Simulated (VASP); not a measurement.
# ScHg (P4/mmm) in VASP: a series of runs

Runs on ScHg. Level: PBEsol. Tasks: single point.

All numbers are computed with VASP 6.6.1; they aren't measurements. Logs are shortened: lines on timing, memory, paths and dates and some standing lists are left out, and cuts for length are marked.

### 1 The cell of the first run

Symmetry: P4/mmm, No. 123, tetragonal system. Conventional cell: a = 3.515 Å, b = 3.515 Å, c = 3.480 Å, α = 90.00°, β = 90.00°, γ = 90.00°. Within 4.0 Å of Sc (site symmetry 4/mmm) lie 8 Hg at 3.03 Å and 6 Sc at 3.48 to 3.51 Å. Within 4.0 Å of Hg (site symmetry 4/mmm) lie 8 Sc at 3.03 Å and 6 Hg at 3.48 to 3.51 Å.

### 2 Single point, PBEsol (equal xx and yy strain of +1 %)

The input, INCAR:

```
SYSTEM = ScHg
  ALGO = Normal
  EDIFF = 1E-6
  ENCUT = 520
  GGA = PS
  ISIF = 2
  ISMEAR = -1
  LASPH = .True.
  LCHARG = .True.
  LELF = .True.
  LREAL = .False.
  LVHAR = .True.
  LWAVE = .False.
  NBANDS = 18
  NELM = 100
  PREC = Accurate
  SIGMA = 0.08
```

The input, KPOINTS:

```
k-points
0
Gamma
  12 12 12
  0 0 0
```

The input, POSCAR:

```
ScHg
1.0
    3.5148000000      0.0000000000      0.0000000000
    0.0000000000      3.5148000000      0.0000000000
    0.0000000000      0.0000000000      3.4800000000
Sc Hg
1 1
Direct
    0.5000000000      0.5000000000      0.5000000000
    0.0000000000      0.0000000000      0.0000000000
```

Potentials or basis: VASP PAW PBE potentials, release 64 (Sc_sv, Hg).

Started as:

```
$ cat potpaw_PBE.64/Sc_sv/POTCAR potpaw_PBE.64/Hg/POTCAR > POTCAR
$ mpirun -np 1 vasp_std > vasp.out
```

OUTCAR:

```text
SYSTEM = ScHg
   EDIFF = 1E-6
   ENCUT = 520
   GGA = PS
   ISIF = 2
   ISMEAR = -1
   LASPH = .True.
   LREAL = .False.
   NELM = 100
   PREC = Accurate

 ion  position               nearest neighbor table
   1  0.500  0.500  0.500-   2 3.03   2 3.03   2 3.03   2 3.03   2 3.03   2 3.03   2 3.03   2 3.03

   2  0.000  0.000  0.000-   1 3.03   1 3.03   1 3.03   1 3.03   1 3.03   1 3.03   1 3.03   1 3.03

  LATTYP: Found a simple tetragonal cell.
 ALAT       =     3.5148000000
 C/A-ratio  =     0.9900990099

  Lattice vectors:

 A1 = (   3.5148000000,   0.0000000000,   0.0000000000)
 A2 = (   0.0000000000,   3.5148000000,   0.0000000000)
 A3 = (   0.0000000000,   0.0000000000,   3.4800000000)

Analysis of symmetry for initial positions (statically):
=====================================================================
 Subroutine PRICEL returns:
 Original cell was already a primitive cell.

 Routine SETGRP: Setting up the symmetry group for a
 simple tetragonal supercell.

 Subroutine GETGRP returns: Found 16 space group operations
 (whereof 16 operations were pure point group operations)
 out of a pool of 16 trial point group operations.

The static configuration has the point symmetry D_4h.

Analysis of symmetry for dynamics (positions and initial velocities):
=====================================================================
 Subroutine PRICEL returns:
 Original cell was already a primitive cell.

 Routine SETGRP: Setting up the symmetry group for a
 simple tetragonal supercell.

 Subroutine GETGRP returns: Found 16 space group operations
 (whereof 16 operations were pure point group operations)
 out of a pool of 16 trial point group operations.

The dynamic configuration has the point symmetry D_4h.

 Subroutine INISYM returns: Found 16 space group operations
 (whereof 16 operations are pure point group operations),
 and found     1 'primitive' translations

----------------------------------------------------------------------------------------

                                     Primitive cell

  volume of cell :      42.9913

  direct lattice vectors                    reciprocal lattice vectors
     3.514800000  0.000000000  0.000000000     0.284511210  0.000000000  0.000000000
     0.000000000  3.514800000  0.000000000     0.000000000  0.284511210  0.000000000
     0.000000000  0.000000000  3.480000000     0.000000000  0.000000000  0.287356322

[... 80 lines left out ...]
   LASPH  =      T    aspherical Exc in radial PAW
   ENCUT  =  520.0 eV  38.22 Ry    6.18 a.u.   6.54  6.54  6.47*2*pi/ulx,y,z
   NELM   =    100;   NELMIN=  2; NELMDL= -5     # of ELM steps
   EDIFF  = 0.1E-05   stopping-criterion for ELM
   LREAL  =      F    real-space projection
   EDIFFG = 0.1E-04   stopping-criterion for IOM
   NSW    =      0    number of steps for IOM
   IBRION =     -1    ionic relax: 0-MD 1-quasi-New 2-CG
   NFREE  =      0    steps in history (QN), initial steepest desc. (CG)
   ISIF   =      2    stress and relaxation
   ISYM   =      2    0-nonsym 1-usesym 2-fastsym
   POTIM  = 0.5000    time-step for ionic-motion
   TEBEG  =    0.0;   TEEND  =   0.0 temperature during run
   PSTRESS=    0.0 pullay stress
   NELECT =      23.0000    total number of electrons
   NUPDOWN=      -1.0000    fix difference up-down
   EMIN   =  10.00;   EMAX   =-10.00  energy-range for DOS
   EFERMI =   0.00;   METHOD = LEGACY
   ISMEAR =    -1;   SIGMA  =   0.08  broadening in eV -4-tet -1-fermi 0-gaus
   EFERMI_NEDOS =   21; number of points for ismear=-14 and -15
   IALGO  =     38    algorithm
   IMIX   =      4    mixing-type and parameters
     AMIX     =   0.40;   BMIX     =  1.00
     AMIX_MAG =   1.60;   BMIX_MAG =  1.00
  volume/ion in A,a.u.               =      21.50       145.06
  Fermi-wavevector in a.u.,A,eV,Ry     =   1.328997  2.511440 24.031054  1.766233
  Thomas-Fermi vector in A             =   2.458192
   LORBIT       =      0    0 simple, 1 ext, 2 COOP (PROOUT), +10 PAW based schemes
   GGA     = PS    functional components
   LHFCALC =     F    Hartree Fock is set to
   AEXX    =    0.0000 exact exchange contribution
   IVDW    =     0    specifies the selected vdW correction
   LEPSILON=     F    determine dielectric tensor
   LRPA    =     F    only Hartree local field effects (RPA)
 non-spin polarized calculation
  energy-cutoff  :      520.00
  volume of cell :       42.99
 maximum number of plane-waves:      1189
 NGX is ok and might be reduce to    28
   NGX = 13   NGY = 13   NGZ = 13

 number of electron      23.0000004 magnetization

 Free energy of the ion-electron system (eV)
  ---------------------------------------------------
  ext. energy  EPLUGINS =         0.00000000
  ---------------------------------------------------
  free energy    TOTEN  =        -8.26971079 eV

  energy without entropy =       -8.22428687  energy(sigma->0) =       -8.24699883

 E-fermi :   4.2770     XC(G=0): -11.0786

 val. band max:        4.2750408949   @ k =   0.5000   0.0000   0.0000
 cond. band min:       4.2911025782   @ k =   0.4167   0.1667   0.2500
 fundamental gap:      0.0160616834
 Fermi energy:         4.2769731854

 k-point     1 :       0.0000    0.0000    0.0000
  band No.  band energies     occupation
      1     -45.6422      2.00000
      2     -24.3036      2.00000
      3     -24.3036      2.00000
      4     -24.2949      2.00000
      5      -4.2395      2.00000
      6      -3.6423      2.00000
[... 481 lines left out ...]
      5      -3.5358      2.00000
      6      -3.4766      2.00000
[... 10 lines left out ...]
     17       8.8097      0.00000
     18      11.0246      0.00000

 [... further k-points ...]

------------------------ aborting loop because EDIFF is reached ----------------------------------------

  FORCE on cell =-STRESS in cart. coord.  units (eV):
  Direction    XX          YY          ZZ          XY          YZ          ZX
  --------------------------------------------------------------------------------------
  -------------------------------------------------------------------------------------
  Total       -0.6739772     -0.6739772     -0.5777408      0.0000000      0.0000000      0.0000000
  in kB      -25.1174363    -25.1174363    -21.5309469      0.0000000      0.0000000      0.0000000
  external PRESSURE =     -23.9219399 kB  Pullay stress =       0.0000000 kB

 VOLUME and BASIS-vectors are now :
 -----------------------------------------------------------------------------
  energy-cutoff  :      520.00
  volume of cell :       42.99
      direct lattice vectors                 reciprocal lattice vectors
     3.514800000  0.000000000  0.000000000     0.284511210  0.000000000  0.000000000
     0.000000000  3.514800000  0.000000000     0.000000000  0.284511210  0.000000000
     0.000000000  0.000000000  3.480000000     0.000000000  0.000000000  0.287356322

 POSITION                                       TOTAL-FORCE (eV/Angst)
 -----------------------------------------------------------------------------------
      1.75740      1.75740      1.74000         0.000000      0.000000      0.000000
      0.00000      0.00000      0.00000         0.000000      0.000000      0.000000
 -----------------------------------------------------------------------------------
    total drift:                                0.000000      0.000000      0.000000

  FREE ENERGIE OF THE ION-ELECTRON SYSTEM (eV)
  ---------------------------------------------------
  free  energy   TOTEN  =        -8.2697107910 eV

  energy  without entropy=       -8.2242868686  energy(sigma->0) =       -8.24699883
```

Wall time 1.7 min (1 thread of Intel Xeon Platinum 8259CL at 2.50GHz (Skylake/Cascade Lake), shared host); peak memory 0.28 GiB.

Results:

- Free energy: -8.2697 eV
- Pressure: -2.4 GPa
- Band gap on the k mesh: zero (an odd number of electrons rules out a gap without spin polarisation)

Caveat: the cell differs from its parent crystal (equal xx and yy strain of +1 %); the PAW data sets were made with another functional, which shifts forces and pressure a little; spin-orbit coupling is left out, which moves the levels of the heavy elements.

### 3 Single point, PBEsol (equal xx and yy strain of +2 %)

The input, INCAR:

```
  PREC = Accurate
  ENCUT = 520
  EDIFF = 1E-6
  ISMEAR = -1
  SIGMA = 0.08
  LREAL = False
  LASPH = True
  NELM = 80
  ALGO = Normal
  ISIF = 2
  LWAVE = False
  LCHARG = False
  GGA = PS
  NBANDS = 18
```

The input, KPOINTS:

```
regular mesh
0
Gamma
  12 12 12
```

The input, POSCAR:

```
ScHg
1.0
    3.5496000000      0.0000000000      0.0000000000
    0.0000000000      3.5496000000      0.0000000000
    0.0000000000      0.0000000000      3.4800000000
Sc Hg
1 1
Direct
    0.5000000000      0.5000000000      0.5000000000
    0.0000000000      0.0000000000      0.0000000000
```

Potentials or basis: VASP PAW PBE potentials, release 64 (Sc_sv, Hg).

Started as:

```
$ cat potpaw_PBE.64/Sc_sv/POTCAR potpaw_PBE.64/Hg/POTCAR > POTCAR
$ mpirun -np 1 vasp_std > vasp.out
```

Run time: 1.7 min. Hardware: 1 thread of Intel Xeon Platinum 8259CL at 2.50GHz (Skylake/Cascade Lake), shared host; peak memory 0.29 GiB.

It converged, with:

```
Free energy            : -8.2528 eV
Pressure               : -3.8 GPa
Band gap on the k mesh : zero (an odd number of electrons rules out a gap without spin polarisation)
```

Stress tensor (GPa, compression positive):
```
-4.03  0.00  0.00
 0.00 -4.03  0.00
 0.00  0.00 -3.32
```

Levels at points of the mesh, in eV from the Fermi level:
| k point | band 9 | band 10 | band 11 | band 12 | band 13 | band 14 | band 15 | band 16 |
| --- | --- | --- | --- | --- | --- | --- | --- | --- |
| (0.00, 0.00, 0.00) | -7.05 | -7.05 | 0.28 | 0.33 | 2.33 | 2.37 | 2.37 | 4.65 |
| (0.50, 0.00, 0.00) | -6.98 | -5.09 | -3.79 | 0.01 | 0.73 | 0.90 | 2.19 | 2.95 |
| (0.50, 0.50, 0.00) | -6.62 | -4.13 | -1.02 | -1.02 | 0.44 | 2.00 | 2.00 | 2.78 |
| (0.00, 0.00, 0.50) | -7.00 | -4.91 | -3.72 | 0.06 | 0.73 | 0.73 | 2.14 | 3.14 |
| (0.50, 0.00, 0.50) | -6.59 | -3.98 | -0.96 | -0.90 | 0.58 | 1.91 | 1.96 | 2.84 |
| (0.50, 0.50, 0.50) | -6.56 | -1.68 | -1.68 | -1.66 | -0.99 | 2.84 | 2.91 | 5.17 |

Caveat: the cell differs from its parent crystal (equal xx and yy strain of +2 %); the cell stands under tension; the PAW data sets were made with another functional, which shifts forces and pressure a little; spin-orbit coupling is left out, which moves the levels of the heavy elements.
